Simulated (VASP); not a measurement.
# HfCdO3 (Pm-3m) in VASP: single point with PBEsol

Aim: the single point of HfCdO3 with PBEsol.

Program: VASP 6.6.1. These are calculated values, not measurements. Logs are shortened: lines on timing, memory, paths and dates and some standing lists are left out, and cuts for length are marked.

## Step 1: The cell of the first run

Symmetry: Pm-3m, No. 221, cubic system. The conventional cell has a = 4.098 Å, b = 4.098 Å, c = 4.098 Å, α = 90.00°, β = 90.00°, γ = 90.00°. Within 2.7 Å of Hf (site symmetry m-3m) lie 6 O at 2.05 Å. Within 3.8 Å of Cd (site symmetry m-3m) lie 12 O at 2.90 Å and 8 Hf at 3.55 Å. O (site symmetry 4/mmm) has 2 Hf at 2.05 Å within 2.7 Å.

## Step 2: Single point, PBEsol

INCAR reads:

```
SYSTEM = HfCdO3
ALGO = Normal
EDIFF = 1E-6
ENCUT = 600
GGA = PS
GGA_COMPAT = .FALSE.
ISIF = 2
ISMEAR = 1
LASPH = .TRUE.
LCHARG = .FALSE.
LREAL = .FALSE.
LWAVE = .FALSE.
NBANDS = 28
NELM = 120
PREC = Accurate
SIGMA = 0.02
```

KPOINTS reads:

```
k-points
0
G
  3 3 3
  0 0 0
```

POSCAR reads:

```
HfCdO3
1.0
    4.0981090000      0.0000000000      0.0000000000
    0.0000000000      4.0981090000      0.0000000000
    0.0000000000      0.0000000000      4.0981090000
Hf Cd O
1 1 3
Direct
    0.5000000000      0.5000000000      0.5000000000
    0.0000000000      0.0000000000      0.0000000000
    0.5000000000      0.5000000000      0.0000000000
    0.0000000000      0.5000000000      0.5000000000
    0.5000000000      0.0000000000      0.5000000000
```

Potentials or basis: VASP PAW PBE potentials, release 64 (Hf_pv, Cd, O).

Command:

```
$ cat potpaw_PBE.64/Hf_pv/POTCAR potpaw_PBE.64/Cd/POTCAR potpaw_PBE.64/O/POTCAR > POTCAR
$ mpirun -np 1 vasp_std > vasp.out
```

OUTCAR:

```text
SYSTEM = HfCdO3
   EDIFF = 1E-6
   ENCUT = 600
   GGA = PS
   ISIF = 2
   ISMEAR = 1
   LASPH = .TRUE.
   LREAL = .FALSE.
   NELM = 120
   PREC = Accurate

 ion  position               nearest neighbor table
   1  0.500  0.500  0.500-   3 2.05   4 2.05   5 2.05   3 2.05   5 2.05   4 2.05   2 3.55   2 3.55
                             2 3.55   2 3.55   2 3.55   2 3.55   2 3.55   2 3.55
   2  0.000  0.000  0.000-   1 3.55   1 3.55   1 3.55   1 3.55   1 3.55   1 3.55   1 3.55   1 3.55

   3  0.500  0.500  0.000-   1 2.05   1 2.05
   4  0.000  0.500  0.500-   1 2.05   1 2.05
   5  0.500  0.000  0.500-   1 2.05   1 2.05

  LATTYP: Found a simple cubic cell.
 ALAT       =     4.0981090000

  Lattice vectors:

 A1 = (   4.0981090000,   0.0000000000,   0.0000000000)
 A2 = (   0.0000000000,   4.0981090000,   0.0000000000)
 A3 = (   0.0000000000,   0.0000000000,   4.0981090000)

Analysis of symmetry for initial positions (statically):
=====================================================================
 Subroutine PRICEL returns:
 Original cell was already a primitive cell.

 Routine SETGRP: Setting up the symmetry group for a
 simple cubic supercell.

 Subroutine GETGRP returns: Found 48 space group operations
 (whereof 48 operations were pure point group operations)
 out of a pool of 48 trial point group operations.

The static configuration has the point symmetry O_h .

Analysis of symmetry for dynamics (positions and initial velocities):
=====================================================================
 Subroutine PRICEL returns:
 Original cell was already a primitive cell.

 Routine SETGRP: Setting up the symmetry group for a
 simple cubic supercell.

 Subroutine GETGRP returns: Found 48 space group operations
 (whereof 48 operations were pure point group operations)
 out of a pool of 48 trial point group operations.

The dynamic configuration has the point symmetry O_h .

 Subroutine INISYM returns: Found 48 space group operations
 (whereof 48 operations are pure point group operations),
 and found     1 'primitive' translations

----------------------------------------------------------------------------------------

                                     Primitive cell

  volume of cell :      68.8257

  direct lattice vectors                    reciprocal lattice vectors
     4.098109000  0.000000000  0.000000000     0.244014983  0.000000000  0.000000000
     0.000000000  4.098109000  0.000000000     0.000000000  0.244014983  0.000000000
     0.000000000  0.000000000  4.098109000     0.000000000  0.000000000  0.244014983

  length of vectors
     4.098109000  4.098109000  4.098109000     0.244014983  0.244014983  0.244014983

  position of ions in fractional coordinates (direct lattice)
     0.500000000  0.500000000  0.500000000
     0.000000000  0.000000000  0.000000000
     0.500000000  0.500000000  0.000000000
     0.000000000  0.500000000  0.500000000
     0.500000000  0.000000000  0.500000000

  ion indices of the primitive-cell ions
   primitive index   ion index
                 1           1
                 2           2
                 3           3
                 4           4
                 5           5

----------------------------------------------------------------------------------------

 KPOINTS: k-points

Automatic generation of k-mesh.
 Grid dimensions read from file:
 generate k-points for:    3    3    3

 Generating k-lattice:

  Cartesian coordinates                     Fractional coordinates (reciprocal lattice)
     0.081338328  0.000000000  0.000000000     0.333333333  0.000000000  0.000000000
     0.000000000  0.081338328  0.000000000     0.000000000  0.333333333  0.000000000
     0.000000000  0.000000000  0.081338328     0.000000000  0.000000000  0.333333333

  Length of vectors
     0.081338328  0.081338328  0.081338328

  Shift w.r.t. Gamma in fractional coordinates (k-lattice)
     0.000000000  0.000000000  0.000000000

 Subroutine IBZKPT returns following result:
 ===========================================

 Found      4 irreducible k-points:

 Following reciprocal coordinates:
            Coordinates               Weight
  0.000000  0.000000  0.000000      1.000000
  0.333333  0.000000  0.000000      6.000000
  0.333333  0.333333  0.000000     12.000000
  0.333333  0.333333  0.333333      8.000000
   k-points           NKPTS =      4   k-points in BZ     NKDIM =      4   number of bands    NBANDS=     28
   number of dos      NEDOS =    301   number of ions     NIONS =      5
   total plane-waves  NPLWV =  46656
   dimension x,y,z NGX =    36 NGY =   36 NGZ =   36
   dimension x,y,z NGXF=    72 NGYF=   72 NGZF=   72
   ions per type =               1   1   3
   NGX,Y,Z   is equivalent  to a cutoff of  14.60, 14.60, 14.60 a.u.
   NGXF,Y,Z  is equivalent  to a cutoff of  29.21, 29.21, 29.21 a.u.
 SYSTEM =  HfCdO3
   PREC   = accura    normal or accurate (medium, high low for compatibility)
   ISTART =      0    job   : 0-new  1-cont  2-samecut
   ICHARG =      2    charge: 1-file 2-atom 10-const
   ISPIN  =      1    spin polarized calculation?
   LNONCOLLINEAR =      F non collinear calculations
   LSORBIT =      F    spin-orbit coupling
   LASPH  =      T    aspherical Exc in radial PAW
   ENCUT  =  600.0 eV  44.10 Ry    6.64 a.u.   8.18  8.18  8.18*2*pi/ulx,y,z
   NELM   =    120;   NELMIN=  2; NELMDL= -5     # of ELM steps
   EDIFF  = 0.1E-05   stopping-criterion for ELM
   LREAL  =      F    real-space projection
   EDIFFG = 0.1E-04   stopping-criterion for IOM
   NSW    =      0    number of steps for IOM
   IBRION =     -1    ionic relax: 0-MD 1-quasi-New 2-CG
   NFREE  =      0    steps in history (QN), initial steepest desc. (CG)
   ISIF   =      2    stress and relaxation
   ISYM   =      2    0-nonsym 1-usesym 2-fastsym
   POTIM  = 0.5000    time-step for ionic-motion
   TEBEG  =    0.0;   TEEND  =   0.0 temperature during run
   PSTRESS=    0.0 pullay stress
   NELECT =      40.0000    total number of electrons
   NUPDOWN=      -1.0000    fix difference up-down
   EMIN   =  10.00;   EMAX   =-10.00  energy-range for DOS
   EFERMI =   0.00;   METHOD = LEGACY
   ISMEAR =     1;   SIGMA  =   0.02  broadening in eV -4-tet -1-fermi 0-gaus
   EFERMI_NEDOS =   21; number of points for ismear=-14 and -15
   IALGO  =     38    algorithm
   IMIX   =      4    mixing-type and parameters
     AMIX     =   0.40;   BMIX     =  1.00
     AMIX_MAG =   1.60;   BMIX_MAG =  1.00
  volume/ion in A,a.u.               =      13.77        92.89
  Fermi-wavevector in a.u.,A,eV,Ry     =   1.366191  2.581726 25.394961  1.866477
  Thomas-Fermi vector in A             =   2.492353
   LORBIT       =      0    0 simple, 1 ext, 2 COOP (PROOUT), +10 PAW based schemes
   GGA     = PS    functional components
   LHFCALC =     F    Hartree Fock is set to
   AEXX    =    0.0000 exact exchange contribution
   IVDW    =     0    specifies the selected vdW correction
   LEPSILON=     F    determine dielectric tensor
   LRPA    =     F    only Hartree local field effects (RPA)
 non-spin polarized calculation
 Methfessel and Paxton  Order N= 1 SIGMA  =   0.02
  energy-cutoff  :      600.00
  volume of cell :       68.83
 maximum number of plane-waves:      2316
 NGX is ok and might be reduce to    36
   NGX = 17   NGY = 17   NGZ = 17

 number of electron      39.9999980 magnetization

 Free energy of the ion-electron system (eV)
  ---------------------------------------------------
  ext. energy  EPLUGINS =         0.00000000
  ---------------------------------------------------
  free energy    TOTEN  =       -38.60053198 eV

  energy without entropy =      -38.59991445  energy(sigma->0) =      -38.60032614

 E-fermi :   1.2926     XC(G=0): -11.1245

 val. band max:        1.2824112976   @ k =   0.3333   0.3333   0.3333
 cond. band min:       3.2956816496   @ k =   0.3333   0.3333   0.3333
 fundamental gap:      2.0132703520
 Fermi energy:         1.2925864674

 k-point     1 :       0.0000    0.0000    0.0000
  band No.  band energies     occupation
      1     -27.0512      2.00000
      2     -27.0512      2.00000
      3     -27.0512      2.00000
      4     -15.5014      2.00000
      5     -14.7217      2.00000
      6     -14.7217      2.00000
      7      -5.9154      2.00000
      8      -5.9154      2.00000
      9      -5.8708      2.00000
     10      -5.8708      2.00000
     11      -5.8708      2.00000
     12      -0.8850      2.00000
     13      -0.8850      2.00000
     14      -0.8850      2.00000
     15       0.5695      2.00000
     16       0.5695      2.00000
     17       0.5695      2.00000
     18       0.9296      2.00000
     19       1.1205      2.00000
     20       1.1205      2.00000
     21       1.1205      2.00000
     22       5.8908      0.00000
     23       5.8908      0.00000
     24       5.8908      0.00000
     25      10.3781      0.00000
     26      10.3781      0.00000
     27      11.0755      0.00000
     28      11.0755      0.00000

 k-point     2 :       0.3333    0.0000    0.0000
  band No.  band energies     occupation
      1     -27.1748      2.00000
      2     -27.0475      2.00000
      3     -27.0475      2.00000
      4     -15.2455      2.00000
      5     -14.6994      2.00000
      6     -14.1469      2.00000
      7      -5.9985      2.00000
      8      -5.9492      2.00000
      9      -5.9492      2.00000
     10      -5.8634      2.00000
     11      -5.8416      2.00000
     12      -2.1815      2.00000
     13      -1.5224      2.00000
     14      -0.8133      2.00000
     15      -0.8133      2.00000
     16       0.0861      2.00000
     17       0.0861      2.00000
     18       0.4809      2.00000
     19       1.0613      2.00000
     20       1.0613      2.00000
     21       3.3634      0.00000
     22       5.9169      0.00000
     23       7.3677      0.00000
     24       7.4511      0.00000
     25       7.4511      0.00000
     26      10.5228      0.00000
     27      10.9458      0.00000
     28      10.9458      0.00000

 k-point     3 :       0.3333    0.3333    0.0000
  band No.  band energies     occupation
      1     -27.1708      2.00000
      2     -27.1699      2.00000
      3     -27.0438      2.00000
      4     -14.9945      2.00000
      5     -14.1773      2.00000
      6     -14.0745      2.00000
      7      -5.9929      2.00000
      8      -5.9603      2.00000
      9      -5.9541      2.00000
     10      -5.9071      2.00000
     11      -5.8356      2.00000
     12      -2.7666      2.00000
     13      -1.9880      2.00000
     14      -1.9016      2.00000
     15      -0.5477      2.00000
     16      -0.3199      2.00000
     17      -0.2571      2.00000
     18      -0.1909      2.00000
     19       0.6879      2.00000
     20       1.2323      2.00017
     21       4.0005      0.00000
     22       7.4800      0.00000
     23       7.6463      0.00000
     24       7.6819      0.00000
     25       8.4722      0.00000
     26       9.1281      0.00000
     27       9.7902      0.00000
     28      11.2434      0.00000

 k-point     4 :       0.3333    0.3333    0.3333
  band No.  band energies     occupation
      1     -27.1668      2.00000
      2     -27.1658      2.00000
      3     -27.1658      2.00000
      4     -14.2877      2.00000
      5     -14.0635      2.00000
      6     -14.0635      2.00000
      7      -5.9262      2.00000
      8      -5.9201      2.00000
      9      -5.9201      2.00000
     10      -5.8335      2.00000
     11      -5.8335      2.00000
     12      -2.6284      2.00000
     13      -2.1390      2.00000
     14      -2.1390      2.00000
     15      -2.0988      2.00000
     16      -1.7777      2.00000
     17      -1.7777      2.00000
     18       1.2001      2.00000
     19       1.2001      2.00000
     20       1.2824      1.74974
     21       3.2957      0.00000
     22       7.4098      0.00000
     23       8.8062      0.00000
     24       8.8062      0.00000
     25       9.2310      0.00000
     26       9.3647      0.00000
     27       9.3647      0.00000
     28      14.1587      0.00000

------------------------ aborting loop because EDIFF is reached ----------------------------------------

  FORCE on cell =-STRESS in cart. coord.  units (eV):
  Direction    XX          YY          ZZ          XY          YZ          ZX
  --------------------------------------------------------------------------------------
  -------------------------------------------------------------------------------------
  Total       -2.1981279     -2.1981279     -2.1981279     -0.0000000     -0.0000000      0.0000000
  in kB      -51.1697178    -51.1697178    -51.1697178     -0.0000000     -0.0000000      0.0000000
  external PRESSURE =     -51.1697178 kB  Pullay stress =       0.0000000 kB

 VOLUME and BASIS-vectors are now :
 -----------------------------------------------------------------------------
  energy-cutoff  :      600.00
  volume of cell :       68.83
      direct lattice vectors                 reciprocal lattice vectors
     4.098109000  0.000000000  0.000000000     0.244014983  0.000000000  0.000000000
     0.000000000  4.098109000  0.000000000     0.000000000  0.244014983  0.000000000
     0.000000000  0.000000000  4.098109000     0.000000000  0.000000000  0.244014983

 POSITION                                       TOTAL-FORCE (eV/Angst)
 -----------------------------------------------------------------------------------
      2.04905      2.04905      2.04905         0.000000      0.000000      0.000000
      0.00000      0.00000      0.00000         0.000000      0.000000      0.000000
      2.04905      2.04905      0.00000         0.000000      0.000000      0.000000
      0.00000      2.04905      2.04905         0.000000      0.000000      0.000000
      2.04905      0.00000      2.04905         0.000000      0.000000      0.000000
 -----------------------------------------------------------------------------------
    total drift:                                0.000000      0.000000      0.000000

  FREE ENERGIE OF THE ION-ELECTRON SYSTEM (eV)
  ---------------------------------------------------
  free  energy   TOTEN  =       -38.6005319813 eV

  energy  without entropy=      -38.5999144508  energy(sigma->0) =      -38.60032614
```

Wall time 19 s (1 thread of Intel Xeon 8259CL, shared host); peak memory 0.2 GiB.

What came out:

```
Free energy            : -38.6005 eV
Pressure               : -5.1 GPa
Band gap on the k mesh : zero (bands 20 and 21 overlap by 0.16 eV)
```

Caveat: the k points lie up to 0.51 Å⁻¹ apart; the PAW data sets were made with another functional, which shifts forces and pressure a little; spin-orbit coupling is left out, which moves the levels of the heavy elements.

The gap in the log of VASP goes by the Fermi energy; the results here count the filled bands.